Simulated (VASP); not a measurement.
# CdCu2GeSe4: what each functional gives for the gap, part 2 of 3

How does the band gap of CdCu2GeSe4 depend on the functional? The starting structure is a measured crystal structure from the Crystallography Open Database. Cell and atoms stay as given. Meshes and data sets differ where the inputs say so.

VASP 6.6.1.

Results so far: LDA no gap; PBE no gap; r2SCAN 0.243 eV.

### 5. Bands with TB-mBJ

Level of this step: TB-mBJ; plane waves and PAW (Cd, Se, Ge_d, Cu) (VASP).

TB-mBJ is a local potential fitted to gaps: it costs far less than a hybrid but gives no energy. Its energies, forces and stress mean nothing.

INCAR reads:

```
SYSTEM = CdCu2GeSe4
PREC = Accurate
ENCUT = 360
EDIFF = 1E-06
NELM = 150
ISMEAR = 0
SIGMA = 0.03
LREAL = .FALSE.
ALGO = Normal
METAGGA = MBJ
LASPH = .TRUE.
NBANDS = 56
LORBIT = 11
LWAVE = .FALSE.
LCHARG = .FALSE.
KPAR = 4
```

POSCAR reads:

```
CdCu2GeSe4
1.0
   -2.8741000000      2.8741000000      5.5266500000
    2.8741000000     -2.8741000000      5.5266500000
    2.8741000000      2.8741000000     -5.5266500000
Cd Se Ge Cu
1 4 1 2
Direct
    0.0000000000      0.0000000000      0.0000000000
    0.1368000000      0.5958000000      0.0000000000
    0.8632000000      0.8632000000      0.4590000000
    0.5958000000      0.1368000000      0.0000000000
    0.4042000000      0.4042000000      0.5410000000
    0.5000000000      0.5000000000      0.0000000000
    0.7500000000      0.2500000000      0.5000000000
    0.2500000000      0.7500000000      0.5000000000
```

KPOINTS reads:

```
Automatic mesh
0
Gamma
6 6 6
0 0 0
```

KPOINTS_OPT reads:

```
Line mode
8
Line-mode
Reciprocal
  0.00000000   0.00000000   0.00000000 GAMMA
  0.00000000   0.00000000   0.50000000 X

  0.00000000   0.00000000   0.50000000 X
 -0.13522277   0.13522277   0.50000000 Y

 -0.13522277   0.13522277   0.50000000 Y
 -0.31761139   0.31761139   0.31761139 S

 -0.31761139   0.31761139   0.31761139 S
  0.00000000   0.00000000   0.00000000 GAMMA

  0.00000000   0.00000000   0.00000000 GAMMA
  0.50000000   0.50000000  -0.50000000 Z

  0.50000000   0.50000000  -0.50000000 Z
  0.31761139   0.68238861  -0.31761139 S1

  0.31761139   0.68238861  -0.31761139 S1
  0.00000000   0.50000000   0.00000000 N

  0.00000000   0.50000000   0.00000000 N
  0.25000000   0.25000000   0.25000000 P

  0.25000000   0.25000000   0.25000000 P
  0.50000000   0.50000000  -0.13522277 Y1

  0.50000000   0.50000000  -0.13522277 Y1
  0.50000000   0.50000000  -0.50000000 Z

  0.00000000   0.00000000   0.50000000 X
  0.25000000   0.25000000   0.25000000 P
```

Potentials, in the order of the species: Cd, Se, Ge_d and Cu (PBE family, release 64).

Started as:

```sh
$ mpirun -np 4 vasp_std
```

What it wrote:

```text
[banner, memory and clock lines left out]
running    4 mpi-ranks, on    1 nodes
[...]
[... a notice as in an earlier step ...]

 LDA part: xc-table for (None), standard interpolation
 POSCAR, INCAR and KPOINTS ok, starting setup
[...]
entering main loop
       N       E                     dE             d eps       ncg     rms          rms(c)
DAV:   1     0.169681590917E+04    0.16968E+04   -0.23992E+04  4176   0.149E+03
DAV:   2     0.114419897021E+04   -0.55262E+03   -0.51325E+03  3368   0.484E+02
DAV:   3     0.105231161784E+04   -0.91887E+02   -0.87487E+02  3992   0.140E+02
DAV:   4     0.104666762011E+04   -0.56440E+01   -0.55890E+01  4192   0.398E+01
[...]
DAV:  65     0.106053091732E+04    0.10569E-04   -0.13067E-10  1776   0.531E-05    0.398E-05
DAV:  66     0.106053092252E+04    0.52035E-05   -0.13146E-10  1776   0.540E-05    0.389E-05
DAV:  67     0.106053092214E+04   -0.37781E-06   -0.64458E-11  1776   0.420E-05
   1 F= 0.10605309E+04 E0= 0.10605309E+04  d E =-.122344E-20
 Start KPOINTS_OPT (optional k-point list driver)
k-point batch [1-30\88]
       N       E                     dE             ncg
DAV:   1     0.108211820197E+05   -0.22319E+05     4272
DAV:   2    -0.586288677824E+04   -0.16684E+05     3376
DAV:   3    -0.855769508861E+04   -0.26948E+04     4000
DAV:   4    -0.871209350590E+04   -0.15440E+03     4080
[...]
DAV:   8    -0.871689832346E+04   -0.95843E-04     4592
DAV:   9    -0.871689832471E+04   -0.12514E-05     2584
DAV:  10    -0.871689832499E+04   -0.28090E-06     2424
[...]
k-point batch [61-88\88]
       N       E                     dE             ncg
DAV:   1     0.127005121286E+05   -0.29626E+05     3928
DAV:   2    -0.291814558885E+04   -0.15619E+05     3136
DAV:   3    -0.552186179121E+04   -0.26037E+04     3640
DAV:   4    -0.567419482397E+04   -0.15233E+03     3824
[...]
DAV:   8    -0.567898612106E+04   -0.81119E-04     4264
DAV:   9    -0.567898612221E+04   -0.11436E-05     2536
DAV:  10    -0.567898612245E+04   -0.24162E-06     2296
```

Run time: 5.1 min. Hardware: 4 MPI ranks of Intel Xeon 6975P-C (Granite Rapids), shared host; peak memory 1.9 GiB; 20 min of CPU time.

OUTCAR, selected parts (step 5):

```text
  Total     -272.0583967   -272.0583967   -269.2221142      0.0000000     -0.0000000      0.0000000
  in kB    -2386.9702940  -2386.9702940  -2362.0854818      0.0000000     -0.0000000      0.0000000
  external PRESSURE =   -2378.6753566 kB  Pullay stress =       0.0000000 kB

 POSITION                                       TOTAL-FORCE (eV/Angst)
 -----------------------------------------------------------------------------------
      0.00000      0.00000      0.00000        -0.000000      0.000000     -0.000000
      1.31921     -1.31921      4.04882        -0.287027      0.287027      0.436048
      1.31921      1.31921      7.00448        -0.287027     -0.287027     -0.436048
     -1.31921      1.31921      4.04882         0.287027     -0.287027      0.436048
      1.55489      1.55489      1.47783         0.287027      0.287027     -0.436048
      0.00000      0.00000      5.52665        -0.000000      0.000000      0.000000
      0.00000      2.87410      2.76333         0.000000     -0.000000      0.000000
      2.87410      0.00000      2.76333         0.000000      0.000000      0.000000
 -----------------------------------------------------------------------------------
    total drift:                               -0.007564     -0.007564      0.005333

  FREE ENERGIE OF THE ION-ELECTRON SYSTEM (eV)
  ---------------------------------------------------
  free  energy   TOTEN  =      1060.5309221411 eV

  energy  without entropy=     1060.5309221411  energy(sigma->0) =     1060.53092214

[... 2 parts as in an earlier step ...]

[... 1 further part left out ...]
[key lines of the parts left out:]
E-fermi :   4.3170
```

TB-mBJ gives a direct gap of 0.638 eV.

### 6. Bands with LDA+U (Cu d 7 eV)

The U is chosen by hand, not computed for this crystal, and pushes the named shell towards whole occupations.

INCAR reads:

```
SYSTEM = CdCu2GeSe4
PREC = Accurate
ENCUT = 360
EDIFF = 1E-06
NELM = 100
ISMEAR = 0
SIGMA = 0.03
LREAL = .FALSE.
ALGO = Normal
GGA = CA
NBANDS = 56
LDAU = .TRUE.
LDAUTYPE = 2
LDAUL = -1 -1 -1 2
LDAUU = 0 0 0 7
LDAUJ = 0 0 0 0
LDAUPRINT = 1
LASPH = .TRUE.
LMAXMIX = 4
LORBIT = 11
LWAVE = .FALSE.
LCHARG = .FALSE.
KPAR = 4
```

POSCAR is that of step 5.

KPOINTS is that of step 5.

KPOINTS_OPT is that of step 5.

PAW data sets: Cd, Se, Ge_d and Cu (LDA family, release 64).

Started as:

```sh
$ mpirun -np 4 vasp_std
```

What it wrote:

```text
[... set-up lines as in an earlier step ...]
 entering main loop
       N       E                     dE             d eps       ncg     rms          rms(c)
DAV:   1     0.630993823796E+03    0.63099E+03   -0.24832E+04  4184   0.152E+03
DAV:   2     0.769988680651E+02   -0.55399E+03   -0.51419E+03  3376   0.481E+02
DAV:   3    -0.258207807715E+02   -0.10282E+03   -0.99968E+02  3864   0.151E+02
DAV:   4    -0.320853986611E+02   -0.62646E+01   -0.62322E+01  4120   0.410E+01
[...]
DAV:  11    -0.312395151877E+02   -0.66921E-05   -0.39774E-04  5280   0.337E-01    0.384E-02
DAV:  12    -0.312395222572E+02   -0.70695E-05   -0.11196E-04  5256   0.131E-01    0.112E-02
DAV:  13    -0.312395221418E+02    0.11538E-06   -0.72726E-06  4432   0.243E-02
   1 F= -.31239522E+02 E0= -.31239522E+02  d E =-.164922E-12
 Start KPOINTS_OPT (optional k-point list driver)
k-point batch [1-30\88]
       N       E                     dE             ncg
DAV:   1     0.847749497987E+04   -0.24663E+05     4224
DAV:   2    -0.806663321360E+04   -0.16544E+05     3376
DAV:   3    -0.110540069062E+05   -0.29874E+04     3880
DAV:   4    -0.112313152522E+05   -0.17731E+03     4024
[...]
DAV:   8    -0.112363645930E+05   -0.23980E-03     4440
DAV:   9    -0.112363646049E+05   -0.11904E-04     3072
DAV:  10    -0.112363646055E+05   -0.61712E-06     2424
[...]
k-point batch [61-88\88]
       N       E                     dE             ncg
DAV:   1     0.104945193777E+05   -0.31832E+05     3912
DAV:   2    -0.498154983798E+04   -0.15476E+05     3144
DAV:   3    -0.784559040012E+04   -0.28640E+04     3560
DAV:   4    -0.801971681101E+04   -0.17413E+03     3800
[...]
DAV:   8    -0.802468825093E+04   -0.24865E-03     4200
DAV:   9    -0.802468826464E+04   -0.13709E-04     3048
DAV:  10    -0.802468826514E+04   -0.50148E-06     2320
```

Elapsed: 2.4 min, on 4 MPI ranks; peak memory 1.6 GiB.

OUTCAR, selected parts (step 6):

```text
  Total       -3.2389344     -3.2389344     -2.7448999      0.0000000     -0.0000000      0.0000000
  in kB      -28.4175760    -28.4175760    -24.0830443      0.0000000     -0.0000000      0.0000000
  external PRESSURE =     -26.9727321 kB  Pullay stress =       0.0000000 kB

 POSITION                                       TOTAL-FORCE (eV/Angst)
 -----------------------------------------------------------------------------------
      0.00000      0.00000      0.00000        -0.000000      0.000000     -0.000000
      1.31921     -1.31921      4.04882         0.115938     -0.115938     -0.259249
      1.31921      1.31921      7.00448         0.115938      0.115938      0.259249
     -1.31921      1.31921      4.04882        -0.115938      0.115938     -0.259249
      1.55489      1.55489      1.47783        -0.115938     -0.115938      0.259249
      0.00000      0.00000      5.52665        -0.000000      0.000000     -0.000000
      0.00000      2.87410      2.76333        -0.000000      0.000000     -0.000000
      2.87410      0.00000      2.76333        -0.000000      0.000000     -0.000000
 -----------------------------------------------------------------------------------
    total drift:                                0.000008      0.000008      0.000009

  FREE ENERGIE OF THE ION-ELECTRON SYSTEM (eV)
  ---------------------------------------------------
  free  energy   TOTEN  =       -31.2395221418 eV

  energy  without entropy=      -31.2395221418  energy(sigma->0) =      -31.23952214

[... 2 parts as in an earlier step ...]

[... 1 further part left out ...]
[key lines of the parts left out:]
E-fermi :   2.9996
```

LDA+U (Cu d 7 eV) gives a direct gap of 0.283 eV.

### 7. Bands with r2SCAN+U (Cu d 3.5 eV)

INCAR: that of step 6 with these lines changed.

```diff
@@ -9,3 +9,4 @@
 ALGO = Normal
-GGA = CA
+METAGGA = R2SCAN
+LASPH = .TRUE.
 NBANDS = 56
@@ -14,6 +15,5 @@
 LDAUL = -1 -1 -1 2
-LDAUU = 0 0 0 7
+LDAUU = 0 0 0 3.5
 LDAUJ = 0 0 0 0
 LDAUPRINT = 1
-LASPH = .TRUE.
 LMAXMIX = 4
```

POSCAR is that of step 6.

KPOINTS is that of step 6.

KPOINTS_OPT is that of step 6.

Potentials, in the order of the species: Cd, Se, Ge_d and Cu (PBE family, release 64).

Started as:

```sh
$ mpirun -np 4 vasp_std
```

What it wrote:

```text
[... set-up lines as in an earlier step ...]
 entering main loop
       N       E                     dE             d eps       ncg     rms          rms(c)
DAV:   1     0.544783585098E+03    0.54478E+03   -0.25226E+04  4208   0.156E+03
DAV:   2    -0.222625626710E+02   -0.56705E+03   -0.52661E+03  3392   0.494E+02
DAV:   3    -0.121792642812E+03   -0.99530E+02   -0.96365E+02  3928   0.149E+02
DAV:   4    -0.127736972964E+03   -0.59443E+01   -0.59125E+01  4080   0.404E+01
[...]
DAV:  14    -0.114123346264E+03    0.14408E-05   -0.12061E-05  4752   0.302E-02    0.686E-03
DAV:  15    -0.114123347552E+03   -0.12880E-05   -0.14081E-06  2384   0.160E-02    0.136E-03
DAV:  16    -0.114123347736E+03   -0.18462E-06   -0.47283E-07  2312   0.411E-03
   1 F= -.11412335E+03 E0= -.11412335E+03  d E =-.128933E-19
 Start KPOINTS_OPT (optional k-point list driver)
k-point batch [1-30\88]
       N       E                     dE             ncg
DAV:   1     0.890165477933E+04   -0.24239E+05     4240
DAV:   2    -0.818742311304E+04   -0.17089E+05     3384
DAV:   3    -0.111092506627E+05   -0.29218E+04     3944
DAV:   4    -0.112803687771E+05   -0.17112E+03     3992
[...]
DAV:   8    -0.112850441690E+05   -0.19209E-03     4352
DAV:   9    -0.112850441793E+05   -0.10305E-04     3016
DAV:  10    -0.112850441797E+05   -0.37227E-06     2400
[...]
k-point batch [61-88\88]
       N       E                     dE             ncg
DAV:   1     0.108720984807E+05   -0.31454E+05     3912
DAV:   2    -0.508841813660E+04   -0.15961E+05     3136
DAV:   3    -0.789806039837E+04   -0.28096E+04     3624
DAV:   4    -0.806703750230E+04   -0.16898E+03     3784
[...]
DAV:   8    -0.807162365123E+04   -0.20367E-03     4176
DAV:   9    -0.807162366196E+04   -0.10723E-04     2984
DAV:  10    -0.807162366221E+04   -0.25782E-06     2272
```

The job ended after 6.1 min (4 MPI ranks; peak memory 1.9 GiB; 24 min of CPU time).

Parts of OUTCAR (step 7):

```text
  Total        0.8728619      0.8728619      0.9248892      0.0000000     -0.0000000      0.0000000
  in kB        7.6582652      7.6582652      8.1147398      0.0000000     -0.0000000      0.0000000
  external PRESSURE =       7.8104234 kB  Pullay stress =       0.0000000 kB

 POSITION                                       TOTAL-FORCE (eV/Angst)
 -----------------------------------------------------------------------------------
      0.00000      0.00000      0.00000        -0.000000     -0.000000      0.000000
      1.31921     -1.31921      4.04882         0.018675     -0.018675     -0.111765
      1.31921      1.31921      7.00448         0.018675      0.018675      0.111765
     -1.31921      1.31921      4.04882        -0.018675      0.018675     -0.111765
      1.55489      1.55489      1.47783        -0.018675     -0.018675      0.111765
      0.00000      0.00000      5.52665         0.000000     -0.000000      0.000000
      0.00000      2.87410      2.76333        -0.000000     -0.000000      0.000000
      2.87410      0.00000      2.76333         0.000000     -0.000000      0.000000
 -----------------------------------------------------------------------------------
    total drift:                               -0.000962     -0.000962     -0.000934

  FREE ENERGIE OF THE ION-ELECTRON SYSTEM (eV)
  ---------------------------------------------------
  free  energy   TOTEN  =      -114.1233477364 eV

  energy  without entropy=     -114.1233477364  energy(sigma->0) =     -114.12334774

[... 2 parts as in an earlier step ...]

[... 1 further part left out ...]
[key lines of the parts left out:]
E-fermi :   3.2246
```

r2SCAN+U (Cu d 3.5 eV) gives a direct gap of 0.531 eV.

### 8. Bands with LDA + spin-orbit coupling

Spin-orbit coupling is switched on in this step. This run uses a 4×4×4 mesh.

INCAR reads:

```
SYSTEM = CdCu2GeSe4
PREC = Accurate
ENCUT = 360
EDIFF = 1E-06
NELM = 100
ISMEAR = 0
SIGMA = 0.03
LREAL = .FALSE.
ALGO = Normal
GGA = CA
LNONCOLLINEAR = .TRUE.
MAGMOM = 0 0 0 0 0 0 0 0 0 0 0 0 0 0 0 0 0 0 0 0 0 0 0 0
NBANDS = 88
GGA_COMPAT = .FALSE.
LASPH = .TRUE.
LSORBIT = .TRUE.
LMAXMIX = 4
LORBIT = 11
LWAVE = .FALSE.
LCHARG = .FALSE.
KPAR = 4
```

POSCAR is that of step 7.

KPOINTS reads:

```
Automatic mesh
0
Gamma
4 4 4
0 0 0
```

KPOINTS_OPT is that of step 7.

PAW data sets: Cd, Se, Ge_d and Cu (LDA family, release 64).

Started as:

```sh
$ mpirun -np 4 vasp_ncl
```

What it wrote:

```text
[... set-up lines as in an earlier step ...]
 entering main loop
       N       E                     dE             d eps       ncg     rms          rms(c)
DAV:   1     0.747413448906E+03    0.74741E+03   -0.23958E+04  3536   0.192E+03
DAV:   2     0.112421026126E+03   -0.63499E+03   -0.60174E+03  2816   0.645E+02
DAV:   3    -0.232605422041E+02   -0.13568E+03   -0.12953E+03  3344   0.215E+02
DAV:   4    -0.366981348461E+02   -0.13438E+02   -0.13222E+02  3896   0.755E+01
[...]
DAV:  14    -0.352863996893E+02    0.37328E-04   -0.82170E-05  3840   0.220E-01    0.157E-02
DAV:  15    -0.352863977774E+02    0.19119E-05   -0.33795E-05  4296   0.767E-02    0.504E-03
DAV:  16    -0.352863981818E+02   -0.40443E-06   -0.51801E-06  3344   0.236E-02
   1 F= -.35286398E+02 E0= -.35286134E+02  d E =-.528809E-03  mag=    -0.0000     0.0000    -0.0000
 Start KPOINTS_OPT (optional k-point list driver)
k-point batch [1-16\88]
       N       E                     dE             ncg
DAV:   1     0.702891737559E+04   -0.10132E+05     3560
DAV:   2    -0.304863343168E+04   -0.10078E+05     2816
DAV:   3    -0.520895156216E+04   -0.21603E+04     3248
DAV:   4    -0.541317153997E+04   -0.20422E+03     3824
[...]
DAV:   8    -0.542018422703E+04   -0.17014E-03     4088
DAV:   9    -0.542018423218E+04   -0.51480E-05     2824
DAV:  10    -0.542018423249E+04   -0.31362E-06     2192
[...]
k-point batch [81-88\88]
       N       E                     dE             ncg
DAV:   1     0.127094722976E+05   -0.82540E+04     1784
DAV:   2     0.767043008645E+04   -0.50390E+04     1408
DAV:   3     0.659138743007E+04   -0.10790E+04     1688
DAV:   4     0.649269464344E+04   -0.98693E+02     1912
[...]
DAV:   8     0.648950384088E+04   -0.65802E-04     2016
DAV:   9     0.648950383924E+04   -0.16414E-05     1400
DAV:  10     0.648950383916E+04   -0.81000E-07     1080
```

Wall time 7.1 min (4 MPI ranks); peak memory 2.9 GiB; 28 min of CPU time.

From OUTCAR (step 8):

```text
  Total       -2.9171179     -2.9171179     -2.3429024      0.0000000      0.0000000      0.0000000
  in kB      -25.5940411    -25.5940411    -20.5560225      0.0000000      0.0000000      0.0000000
  external PRESSURE =     -23.9147015 kB  Pullay stress =       0.0000000 kB

 POSITION                                       TOTAL-FORCE (eV/Angst)
 -----------------------------------------------------------------------------------
      0.00000      0.00000      0.00000         0.000000     -0.000000     -0.000000
      1.31921     -1.31921      4.04882         0.216569     -0.216569     -0.402022
      1.31921      1.31921      7.00448         0.216569      0.216569      0.402022
     -1.31921      1.31921      4.04882        -0.216569      0.216569     -0.402022
      1.55489      1.55489      1.47783        -0.216569     -0.216569      0.402022
      0.00000      0.00000      5.52665         0.000000     -0.000000      0.000000
      0.00000      2.87410      2.76333         0.000000     -0.000000      0.000000
      2.87410      0.00000      2.76333         0.000000     -0.000000      0.000000
 -----------------------------------------------------------------------------------
    total drift:                                0.000009      0.000009      0.000009

  FREE ENERGIE OF THE ION-ELECTRON SYSTEM (eV)
  ---------------------------------------------------
  free  energy   TOTEN  =       -35.2863981818 eV

  energy  without entropy=      -35.2858693732  energy(sigma->0) =      -35.28613378

 magnetization (x)
# of ion       s       p       d       tot
------------------------------------------
    1        0.000   0.000   0.000   0.000
    2       -0.000  -0.000  -0.000  -0.000
    3       -0.000  -0.000  -0.000  -0.000
    4        0.000   0.000   0.000   0.000
    5        0.000   0.000   0.000   0.000
    6        0.000   0.000   0.000   0.000
    7        0.000   0.000   0.000   0.000
    8        0.000   0.000   0.000   0.000
--------------------------------------------------
tot          0.000   0.000   0.000   0.000

 magnetization (y)
# of ion       s       p       d       tot
------------------------------------------
    1        0.000   0.000   0.000   0.000
    2       -0.000  -0.000  -0.000  -0.000
    3        0.000   0.000   0.000   0.000
    4        0.000   0.000   0.000   0.000
    5       -0.000  -0.000  -0.000  -0.000
    6        0.000   0.000   0.000   0.000
    7       -0.000  -0.000   0.000  -0.000
    8        0.000  -0.000   0.000  -0.000
--------------------------------------------------
tot         -0.000  -0.000   0.000  -0.000

 magnetization (z)
# of ion       s       p       d       tot
------------------------------------------
    1        0.000   0.000   0.000   0.000
    2        0.000  -0.000  -0.000  -0.000
    3        0.000   0.000  -0.000  -0.000
    4        0.000   0.000   0.000   0.000
    5        0.000   0.000   0.000   0.000
    6       -0.000   0.000   0.000   0.000
    7        0.000   0.000   0.000   0.000
    8       -0.000  -0.000  -0.000  -0.000
--------------------------------------------------
tot         -0.000   0.000  -0.000   0.000

[... 1 part as in an earlier step ...]

[... 2 further parts left out ...]
[key lines of the parts left out:]
E-fermi :   3.4267
```

LDA + spin-orbit coupling gives no gap.

[end of part 2 of 3]

[Lines on the potential files, build, host, timing and source positions are cut from VASP's logs without a mark.]

[Logs are printed without paths, hosts, clocks, repeated set-up lines and the standing remarks that a program may print on its own settings, such as how far it seeks lower states.]

[Hosts, paths, dates, database ids (printed as entryN), source tags and the programs' standing remarks are cut or masked in the printed files.]
